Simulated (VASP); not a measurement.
# Cu3Pd in VASP: notebook

Cu3Pd is run at these levels: PBEsol; tasks: single point.

Program: VASP 6.6.1. These are calculated values, not measurements. Logs are shortened: lines on timing, memory, paths and dates and some standing lists are left out, and cuts for length are marked.

### Step 1. The cell of the first run

The structure is trigonal, space group R-3m (No. 166). Conventional cell: a = 5.211 Å, b = 5.211 Å, c = 6.576 Å, α = 90.00°, β = 90.00°, γ = 120.00°. Within 3.4 Å of Cu (site symmetry 2/m) lie 8 Cu at 2.61 to 2.66 Å and 4 Pd at 2.61 to 2.66 Å. Pd (site symmetry -3m) has 12 Cu at 2.61 to 2.66 Å within 3.4 Å.

### Step 2. Single point, PBEsol (equal xy, yz and zx shear strains of +2 %)

Input file INCAR:

```
SYSTEM = Cu3Pd
  PREC = Accurate
  ENCUT = 520
  EDIFF = 1E-6
  ISMEAR = -1
  SIGMA = 0.05
  LREAL = .False.
  LASPH = .True.
  NELM = 60
  ALGO = Normal
  ISIF = 2
  LWAVE = .False.
  LCHARG = .False.
  GGA = PS
  NBANDS = 30
```

Input file KPOINTS:

```
Automatic mesh
0
Gamma
  9 9 9
  0 0 0
```

Input file POSCAR:

```
Cu3Pd
1.0
    3.7220000000      0.0372200000      0.0372200000
    0.0372200000      3.7220000000      0.0372200000
    0.0372200000      0.0372200000      3.7220000000
Cu Pd
3 1
Direct
    0.0000000000      0.5000000000      0.5000000000
    0.5000000000      0.0000000000      0.5000000000
    0.5000000000      0.5000000000      0.0000000000
    0.0000000000      0.0000000000      0.0000000000
```

Potentials or basis: VASP PAW PBE potentials, release 64 (Cu, Pd).

Command:

```
> cat potpaw_PBE.64/Cu/POTCAR potpaw_PBE.64/Pd/POTCAR > POTCAR
> mpirun -np 1 vasp_std > vasp.out
```

OUTCAR:

```text
SYSTEM = Cu3Pd
   PREC = Accurate
   ENCUT = 520
   EDIFF = 1E-6
   ISMEAR = -1
   LREAL = .False.
   LASPH = .True.
   NELM = 60
   ISIF = 2
   GGA = PS

 ion  position               nearest neighbor table
   1  0.000  0.500  0.500-   3 2.61   4 2.61   2 2.61   4 2.61   2 2.61   3 2.61   2 2.66   4 2.66
                             3 2.66   4 2.66   3 2.66   2 2.66
   2  0.500  0.000  0.500-   3 2.61   4 2.61   1 2.61   3 2.61   1 2.61   4 2.61   1 2.66   3 2.66
                             3 2.66   4 2.66   4 2.66   1 2.66
   3  0.500  0.500  0.000-   1 2.61   2 2.61   2 2.61   4 2.61   1 2.61   4 2.61   1 2.66   2 2.66
                             2 2.66   4 2.66   1 2.66   4 2.66
   4  0.000  0.000  0.000-   1 2.61   2 2.61   1 2.61   3 2.61   2 2.61   3 2.61   1 2.66   1 2.66
                             2 2.66   3 2.66   2 2.66   3 2.66

  LATTYP: Found a trigonal (rhomboedric) cell.
 ALAT       =     3.7223721814
 COS(alpha) =     0.0200959808

  Lattice vectors:

 A1 = (   3.7220000000,   0.0372200000,   0.0372200000)
 A2 = (   0.0372200000,   3.7220000000,   0.0372200000)
 A3 = (   0.0372200000,   0.0372200000,   3.7220000000)

Analysis of symmetry for initial positions (statically):
=====================================================================
 Subroutine PRICEL returns:
 Original cell was already a primitive cell.

 Routine SETGRP: Setting up the symmetry group for a
 trigonal (rhombohedral) supercell.

 Subroutine GETGRP returns: Found 12 space group operations
 (whereof 12 operations were pure point group operations)
 out of a pool of 12 trial point group operations.

The static configuration has the point symmetry D_3d.

Analysis of symmetry for dynamics (positions and initial velocities):
=====================================================================
 Subroutine PRICEL returns:
 Original cell was already a primitive cell.

 Routine SETGRP: Setting up the symmetry group for a
 trigonal (rhombohedral) supercell.

 Subroutine GETGRP returns: Found 12 space group operations
 (whereof 12 operations were pure point group operations)
 out of a pool of 12 trial point group operations.

The dynamic configuration has the point symmetry D_3d.

 Subroutine INISYM returns: Found 12 space group operations
 (whereof 12 operations are pure point group operations),
 and found     1 'primitive' translations

[... 96 lines left out ...]
   ENCUT  =  520.0 eV  38.22 Ry    6.18 a.u.   6.92  6.92  6.92*2*pi/ulx,y,z
   NELM   =     60;   NELMIN=  2; NELMDL= -5     # of ELM steps
   EDIFF  = 0.1E-05   stopping-criterion for ELM
   LREAL  =      F    real-space projection
   EDIFFG = 0.1E-04   stopping-criterion for IOM
   NSW    =      0    number of steps for IOM
   IBRION =     -1    ionic relax: 0-MD 1-quasi-New 2-CG
   NFREE  =      0    steps in history (QN), initial steepest desc. (CG)
   ISIF   =      2    stress and relaxation
   ISYM   =      2    0-nonsym 1-usesym 2-fastsym
   POTIM  = 0.5000    time-step for ionic-motion
   TEBEG  =    0.0;   TEEND  =   0.0 temperature during run
   PSTRESS=    0.0 pullay stress
   NELECT =      43.0000    total number of electrons
   NUPDOWN=      -1.0000    fix difference up-down
   EMIN   =  10.00;   EMAX   =-10.00  energy-range for DOS
   EFERMI =   0.00;   METHOD = LEGACY
   ISMEAR =    -1;   SIGMA  =   0.05  broadening in eV -4-tet -1-fermi 0-gaus
   EFERMI_NEDOS =   21; number of points for ismear=-14 and -15
   IALGO  =     38    algorithm
   IMIX   =      4    mixing-type and parameters
     AMIX     =   0.40;   BMIX     =  1.00
     AMIX_MAG =   1.60;   BMIX_MAG =  1.00
  volume/ion in A,a.u.               =      12.89        86.96
  Fermi-wavevector in a.u.,A,eV,Ry     =   1.541101  2.912259 32.313731  2.374992
  Thomas-Fermi vector in A             =   2.647094
   LORBIT       =      0    0 simple, 1 ext, 2 COOP (PROOUT), +10 PAW based schemes
   GGA     = PS    functional components
   LHFCALC =     F    Hartree Fock is set to
   AEXX    =    0.0000 exact exchange contribution
   IVDW    =     0    specifies the selected vdW correction
   LEPSILON=     F    determine dielectric tensor
   LRPA    =     F    only Hartree local field effects (RPA)
 non-spin polarized calculation
  energy-cutoff  :      520.00
  volume of cell :       51.55
 maximum number of plane-waves:      1409
   NGX = 13   NGY = 13   NGZ = 13

 number of electron      43.0000078 magnetization

 Free energy of the ion-electron system (eV)
  ---------------------------------------------------
  ext. energy  EPLUGINS =         0.00000000
  ---------------------------------------------------
  free energy    TOTEN  =       -19.20252006 eV

  energy without entropy =      -19.19006541  energy(sigma->0) =      -19.19629274

 E-fermi :   7.5533     XC(G=0): -12.8718

 val. band max:        7.5422340306   @ k =  -0.4444   0.4444   0.1111
 cond. band min:       7.5985416470   @ k =  -0.4444   0.4444   0.2222
 fundamental gap:      0.0563076164
 Fermi energy:         7.5533315895

 k-point     1 :       0.0000    0.0000    0.0000
  band No.  band energies     occupation
      1      -0.8884      2.00000
      2       2.6071      2.00000
      3       2.6071      2.00000
      4       3.3115      2.00000
      5       3.3115      2.00000
      6       3.3265      2.00000
[... 781 lines left out ...]
     29      18.5584      0.00000
     30      18.9538      0.00000

 [... further k-points ...]

------------------------ aborting loop because EDIFF is reached ----------------------------------------

  FORCE on cell =-STRESS in cart. coord.  units (eV):
  Direction    XX          YY          ZZ          XY          YZ          ZX
  --------------------------------------------------------------------------------------
  -------------------------------------------------------------------------------------
  Total       -2.5085449     -2.5085449     -2.5085449     -0.4504459     -0.4504459     -0.4504459
  in kB      -77.9709431    -77.9709431    -77.9709431    -14.0008217    -14.0008217    -14.0008217
  external PRESSURE =     -77.9709431 kB  Pullay stress =       0.0000000 kB

 VOLUME and BASIS-vectors are now :
 -----------------------------------------------------------------------------
  energy-cutoff  :      520.00
  volume of cell :       51.55
      direct lattice vectors                 reciprocal lattice vectors
     3.722000000  0.037220000  0.037220000     0.268725970 -0.002660653 -0.002660653
     0.037220000  3.722000000  0.037220000    -0.002660653  0.268725970 -0.002660653
     0.037220000  0.037220000  3.722000000    -0.002660653 -0.002660653  0.268725970

 POSITION                                       TOTAL-FORCE (eV/Angst)
 -----------------------------------------------------------------------------------
      0.03722      1.87961      1.87961         0.000000     -0.000000     -0.000000
      1.87961      0.03722      1.87961         0.000000      0.000000      0.000000
      1.87961      1.87961      0.03722        -0.000000      0.000000     -0.000000
      0.00000      0.00000      0.00000        -0.000000     -0.000000     -0.000000
 -----------------------------------------------------------------------------------
    total drift:                                0.000000      0.000000      0.000000

  FREE ENERGIE OF THE ION-ELECTRON SYSTEM (eV)
  ---------------------------------------------------
  free  energy   TOTEN  =       -19.2025200580 eV

  energy  without entropy=      -19.1900654144  energy(sigma->0) =      -19.19629274
```

stdout:

```text
POSCAR found type information on POSCAR CuPd
 POSCAR found :  2 types and       4 ions
 scaLAPACK will be used
 -----------------------------------------------------------------------------
|                                                                             |
|                                                                             |
|     You enforced a specific xc type in the INCAR file but a different       |
|     I HOPE YOU KNOW WHAT YOU ARE DOING!                                     |
|                                                                             |
 -----------------------------------------------------------------------------

 LDA part: xc-table for (Slater+PW92), standard interpolation
 POSCAR, INCAR and KPOINTS ok, starting setup
 FFT: planning ... GRIDC
 FFT: planning ... GRID_SOFT
 FFT: planning ... GRID
 WAVECAR not read
 entering main loop
```

It took 99 s on 1 thread of Intel Xeon 6975P-C, shared host; peak memory 0.24 GiB.

What came out:

```yaml
Free_energy: -19.2025 eV
Pressure: -7.8 GPa
```

Stress tensor (GPa, compression positive):
```
-7.80 -1.40 -1.40
-1.40 -7.80 -1.40
-1.40 -1.40 -7.80
```

Caveat: the cell differs from its parent crystal (equal xy, yz and zx shear strains of +2 %); the PAW data sets were made with another functional, which shifts forces and pressure a little.

(Part 1 of 2 ends here.)
